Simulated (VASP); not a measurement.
# Zr2Sn (P-62m) in VASP: notebook

The runs below take Zr2Sn through single point, with PBEsol.

All numbers are computed with VASP 6.6.1; they aren't measurements. Logs are shortened: lines on timing, memory, paths and dates and some standing lists are left out, and cuts for length are marked.

## Step 1: The cell of the first run

It takes space group P-62m (No. 189, hexagonal). Conventional cell: a = 5.555 Å, b = 5.555 Å, c = 4.868 Å, α = 90.00°, β = 90.00°, γ = 120.00°. Within 4.0 Å of Zr (site symmetry m2m) lie 4 Sn at 3.03 Å and 8 Zr at 3.12 to 3.38 Å. Zr (site symmetry -62m) has 6 Zr at 3.12 Å and 6 Sn at 3.21 Å within 4.1 Å. Within 4.0 Å of Sn (site symmetry -6) lie 9 Zr at 3.03 to 3.21 Å and 3 Sn at 3.21 Å.

## Step 2: Single point, PBEsol

INCAR

```
ALGO = Normal
EDIFF = 1E-7
ENCUT = 520
GGA = PS
ISIF = 2
ISMEAR = -1
LASPH = True
LCHARG = False
LREAL = False
LWAVE = False
NBANDS = 47
NELM = 80
PREC = Accurate
SIGMA = 0.1
```

KPOINTS

```
k-points
0
Gamma
  5 5 5
```

POSCAR

```
Zr2Sn
1.0
    5.5554101104      0.0000000000      0.0000000000
   -2.7777050503      4.8111262825      0.0000000000
    0.0000000000      0.0000000000      4.8684182557
Zr Sn
4 2
Direct
    0.6490890000      0.6490890000      0.5000000000
    0.0000000000      0.0000000000      0.0000000000
    0.0000000000      0.3509110000      0.5000000000
    0.3509110000      0.0000000000      0.5000000000
    0.6666666667      0.3333333333      0.0000000000
    0.3333333333      0.6666666667      0.0000000000
```

Potentials or basis: VASP PAW PBE potentials, release 64 (Zr_sv, Sn_d).

Launch:

```bash
> cat potpaw_PBE.64/Zr_sv/POTCAR potpaw_PBE.64/Sn_d/POTCAR > POTCAR
> mpirun -np 1 vasp_std > vasp.out
```

OUTCAR:

```text
EDIFF = 1E-7
   ENCUT = 520
   GGA = PS
   ISIF = 2
   ISMEAR = -1
   LASPH = True
   LREAL = False
   NELM = 80
   PREC = Accurate

 ion  position               nearest neighbor table
   1  0.649  0.649  0.500-   5 3.03   5 3.03   6 3.03   6 3.03   2 3.12   2 3.12   4 3.13   3 3.13
                             4 3.13   3 3.13   3 3.38   4 3.38
   2  0.000  0.000  0.000-   3 3.12   3 3.12   4 3.12   4 3.12   1 3.12   1 3.12   6 3.21   5 3.21
                             6 3.21   5 3.21   5 3.21   6 3.21
   3  0.000  0.351  0.500-   5 3.03   5 3.03   6 3.03   6 3.03   2 3.12   2 3.12   1 3.13   4 3.13
                             1 3.13   4 3.13   4 3.38   1 3.38
   4  0.351  0.000  0.500-   6 3.03   6 3.03   5 3.03   5 3.03   2 3.12   2 3.12   1 3.13   1 3.13
                             3 3.13   3 3.13   3 3.38   1 3.38
   5  0.667  0.333  0.000-   1 3.03   1 3.03   3 3.03   3 3.03   4 3.03   4 3.03   2 3.21   6 3.21
                             6 3.21   2 3.21   6 3.21   2 3.21
   6  0.333  0.667  0.000-   4 3.03   4 3.03   1 3.03   1 3.03   3 3.03   3 3.03   2 3.21   5 3.21
                             5 3.21   2 3.21   5 3.21   2 3.21

  LATTYP: Found a hexagonal cell.
 ALAT       =     5.5554101104
 C/A-ratio  =     0.8763382287

  Lattice vectors:

 A1 = (   5.5554101104,   0.0000000000,   0.0000000000)
 A2 = (  -2.7777050503,   4.8111262825,   0.0000000000)
 A3 = (   0.0000000000,   0.0000000000,   4.8684182557)

Analysis of symmetry for initial positions (statically):
=====================================================================
 Subroutine PRICEL returns:
 Original cell was already a primitive cell.

 Routine SETGRP: Setting up the symmetry group for a
 hexagonal supercell.

 Subroutine GETGRP returns: Found 12 space group operations
 (whereof 12 operations were pure point group operations)
 out of a pool of 24 trial point group operations.

The static configuration has the point symmetry D_3h.

Analysis of symmetry for dynamics (positions and initial velocities):
=====================================================================
 Subroutine PRICEL returns:
 Original cell was already a primitive cell.

 Routine SETGRP: Setting up the symmetry group for a
 hexagonal supercell.

 Subroutine GETGRP returns: Found 12 space group operations
 (whereof 12 operations were pure point group operations)
 out of a pool of 24 trial point group operations.

The dynamic configuration has the point symmetry D_3h.

 Subroutine INISYM returns: Found 12 space group operations
 (whereof 12 operations are pure point group operations),
 and found     1 'primitive' translations
[... 96 lines left out ...]
   NSW    =      0    number of steps for IOM
   IBRION =     -1    ionic relax: 0-MD 1-quasi-New 2-CG
   NFREE  =      0    steps in history (QN), initial steepest desc. (CG)
   ISIF   =      2    stress and relaxation
   ISYM   =      2    0-nonsym 1-usesym 2-fastsym
   POTIM  = 0.5000    time-step for ionic-motion
   TEBEG  =    0.0;   TEEND  =   0.0 temperature during run
   PSTRESS=    0.0 pullay stress
   NELECT =      76.0000    total number of electrons
   NUPDOWN=      -1.0000    fix difference up-down
   EMIN   =  10.00;   EMAX   =-10.00  energy-range for DOS
   EFERMI =   0.00;   METHOD = LEGACY
   ISMEAR =    -1;   SIGMA  =   0.10  broadening in eV -4-tet -1-fermi 0-gaus
   EFERMI_NEDOS =   21; number of points for ismear=-14 and -15
   IALGO  =     38    algorithm
   IMIX   =      4    mixing-type and parameters
     AMIX     =   0.40;   BMIX     =  1.00
     AMIX_MAG =   1.60;   BMIX_MAG =  1.00
  volume/ion in A,a.u.               =      21.69       146.35
  Fermi-wavevector in a.u.,A,eV,Ry     =   1.368451  2.585997 25.479044  1.872657
  Thomas-Fermi vector in A             =   2.494414
   LORBIT       =      0    0 simple, 1 ext, 2 COOP (PROOUT), +10 PAW based schemes
   GGA     = PS    functional components
   LHFCALC =     F    Hartree Fock is set to
   AEXX    =    0.0000 exact exchange contribution
   IVDW    =     0    specifies the selected vdW correction
   LEPSILON=     F    determine dielectric tensor
   LRPA    =     F    only Hartree local field effects (RPA)
 non-spin polarized calculation
  energy-cutoff  :      520.00
  volume of cell :      130.12
 maximum number of plane-waves:      3534
 NGX is ok and might be reduce to    42
   NGX = 21   NGY = 21   NGZ = 19

 number of electron      76.0000005 magnetization

 Free energy of the ion-electron system (eV)
  ---------------------------------------------------
  ext. energy  EPLUGINS =         0.00000000
  ---------------------------------------------------
  free energy    TOTEN  =       -47.18709885 eV

  energy without entropy =      -47.00654250  energy(sigma->0) =      -47.09682067

 E-fermi :   9.9347     XC(G=0): -11.5592

 val. band max:        9.9168094618   @ k =   0.2000  -0.0000   0.4000
 cond. band min:       9.9492899059   @ k =   0.4000  -0.0000   0.4000
 fundamental gap:      0.0324804440
 Fermi energy:         9.9347218619

 k-point     1 :       0.0000    0.0000    0.0000
  band No.  band energies     occupation
      1     -38.7061      2.00000
      2     -38.5890      2.00000
      3     -38.5471      2.00000
      4     -38.5471      2.00000
      5     -17.0855      2.00000
      6     -17.0218      2.00000
[... 739 lines left out ...]
     46      12.5630      0.00000
     47      12.8874      0.00000

------------------------ aborting loop because EDIFF is reached ----------------------------------------

  FORCE on cell =-STRESS in cart. coord.  units (eV):
  Direction    XX          YY          ZZ          XY          YZ          ZX
  --------------------------------------------------------------------------------------
  -------------------------------------------------------------------------------------
  Total        0.7854547      0.7854547      1.4777497      0.0000000     -0.0000000      0.0000000
  in kB        9.6712128      9.6712128     18.1953614      0.0000000     -0.0000000      0.0000000
  external PRESSURE =      12.5125957 kB  Pullay stress =       0.0000000 kB

 VOLUME and BASIS-vectors are now :
 -----------------------------------------------------------------------------
  energy-cutoff  :      520.00
  volume of cell :      130.12
      direct lattice vectors                 reciprocal lattice vectors
     5.555410110  0.000000000  0.000000000     0.180004713  0.103925769  0.000000000
    -2.777705050  4.811126283  0.000000000     0.000000000  0.207851539  0.000000000
     0.000000000  0.000000000  4.868418256     0.000000000  0.000000000  0.205405523

 POSITION                                       TOTAL-FORCE (eV/Angst)
 -----------------------------------------------------------------------------------
      1.80298      3.12285      2.43421        -0.023949     -0.041480      0.000000
      0.00000      0.00000      0.00000        -0.000000     -0.000000     -0.000000
     -0.97473      1.68828      2.43421        -0.023949      0.041480      0.000000
      1.94945      0.00000      2.43421         0.047897     -0.000000     -0.000000
      2.77771      1.60371      0.00000        -0.000000      0.000000     -0.000000
      0.00000      3.20742      0.00000        -0.000000      0.000000     -0.000000
 -----------------------------------------------------------------------------------
    total drift:                                0.000000      0.000000      0.000000

  FREE ENERGIE OF THE ION-ELECTRON SYSTEM (eV)
  ---------------------------------------------------
  free  energy   TOTEN  =       -47.1870988470 eV

  energy  without entropy=      -47.0065424962  energy(sigma->0) =      -47.09682067
```

OSZICAR:

```text
N       E                     dE             d eps       ncg     rms          rms(c)
DAV:   1     0.109239867080E+04    0.10924E+04   -0.36702E+04  1490   0.216E+03
DAV:   2     0.112736113458E+03   -0.97966E+03   -0.95259E+03  1455   0.663E+02
DAV:   3    -0.332518446334E+02   -0.14599E+03   -0.14043E+03  1835   0.218E+02
DAV:   4    -0.483026289802E+02   -0.15051E+02   -0.14745E+02  2124   0.593E+01
DAV:   5    -0.492007862711E+02   -0.89816E+00   -0.89683E+00  2429   0.129E+01    0.236E+01
DAV:   6    -0.474403562618E+02    0.17604E+01   -0.42281E+00  1724   0.967E+00    0.908E+00
DAV:   7    -0.472201629842E+02    0.22019E+00   -0.15844E+00  1997   0.637E+00    0.238E+00
DAV:   8    -0.471936622028E+02    0.26501E-01   -0.26793E-01  2132   0.268E+00    0.162E+00
DAV:   9    -0.471881949854E+02    0.54672E-02   -0.83940E-02  1940   0.163E+00    0.309E-01
DAV:  10    -0.471870024352E+02    0.11926E-02   -0.15326E-02  1980   0.831E-01    0.177E-01
DAV:  11    -0.471871044210E+02   -0.10199E-03   -0.19777E-03  2104   0.267E-01    0.345E-02
DAV:  12    -0.471871033625E+02    0.10585E-05   -0.10966E-04  2180   0.558E-02    0.161E-02
DAV:  13    -0.471870987786E+02    0.45839E-05   -0.14603E-05  2080   0.210E-02    0.646E-03
DAV:  14    -0.471870988604E+02   -0.81791E-07   -0.18936E-06  2132   0.620E-03    0.840E-04
DAV:  15    -0.471870988470E+02    0.13384E-07   -0.78668E-08  1016   0.182E-03
   1 F= -.47187099E+02 E0= -.47096821E+02  d E =-.180556E+00
```

Run time: 68 s. Hardware: 1 thread of Intel Xeon Platinum 8488C (Sapphire Rapids), shared host; peak memory 0.27 GiB.

Results:

| Property | Result |
| --- | --- |
| Free energy | -47.1871 eV |
| Pressure | 1.3 GPa |
| Largest force | 0.048 eV/Å |
| Band gap on the k mesh | zero (bands 38 and 39 overlap by 0.16 eV) |

Forces on the atoms (eV/Å):
```
Zr  -0.024 -0.041  0.000
Zr   0.000  0.000  0.000
Zr  -0.024  0.041  0.000
Zr   0.048  0.000  0.000
Sn   0.000  0.000  0.000
Sn   0.000  0.000  0.000
```

Caveat: the PAW data sets were made with another functional, which shifts forces and pressure a little; spin-orbit coupling is left out, which moves the levels of the heavy elements.

## Step 3: Single point, PBEsol

This run uses another cell than the first one, of 22.37 Å³/atom.

INCAR

```
SYSTEM = Zr2Sn
PREC = Accurate ; ENCUT = 520
EDIFF = 1E-6 ; ISMEAR = -1
SIGMA = 0.1 ; LREAL = .False.
LASPH = .True. ; NELM = 80
ALGO = Normal ; ISIF = 2
LWAVE = .False. ; LCHARG = .False.
GGA = PS ; NBANDS = 47
```

KPOINTS

```
regular mesh
0
Gamma
  5 5 5
  0 0 0
```

POSCAR: that of step 2 with these lines changed.

```diff
@@ -2,5 +2,5 @@
 1.0
-    5.5554101104      0.0000000000      0.0000000000
-   -2.7777050503      4.8111262825      0.0000000000
-    0.0000000000      0.0000000000      4.8684182557
+    5.6132831307      0.0000000000      0.0000000000
+   -2.8066415604      4.8612457883      0.0000000000
+    0.0000000000      0.0000000000      4.9191345958
 Zr Sn
```

Potentials or basis: VASP PAW PBE potentials, release 64 (Zr_sv, Sn_d).

Launch:

```bash
> cat potpaw_PBE.64/Zr_sv/POTCAR potpaw_PBE.64/Sn_d/POTCAR > POTCAR
> mpirun -np 1 vasp_std > vasp.out
```

It took 68 s on 1 thread of Intel Xeon Platinum 8488C (Sapphire Rapids), shared host; peak memory 0.28 GiB.

Results (log left out):

| Property | Result |
| --- | --- |
| Free energy | -47.1780 eV |
| Pressure | -2.1 GPa |
| Largest force | 0.075 eV/Å |
| Band gap on the k mesh | zero (bands 38 and 39 overlap by 0.15 eV) |

Forces on the atoms (eV/Å):
```
Zr  -0.037 -0.065  0.000
Zr   0.000  0.000  0.000
Zr  -0.037  0.065  0.000
Zr   0.075  0.000  0.000
Sn   0.000  0.000  0.000
Sn   0.000  0.000  0.000
```

Stress tensor (GPa, compression positive):
```
-2.18  0.00  0.00
 0.00 -2.18  0.00
 0.00  0.00 -1.81
```

Levels at points of the mesh, in eV from the Fermi level:
| k point | band 35 | band 36 | band 37 | band 38 | band 39 | band 40 | band 41 | band 42 |
| --- | --- | --- | --- | --- | --- | --- | --- | --- |
| (0.00, 0.00, 0.00) | -1.23 | -1.14 | -1.09 | -1.09 | 0.99 | 0.99 | 1.00 | 1.39 |

Caveat: the PAW data sets were made with another functional, which shifts forces and pressure a little; spin-orbit coupling is left out, which moves the levels of the heavy elements.

(Part 1 of 2 ends here.)

The gap in the log of VASP goes by the Fermi energy; the results here count the filled bands.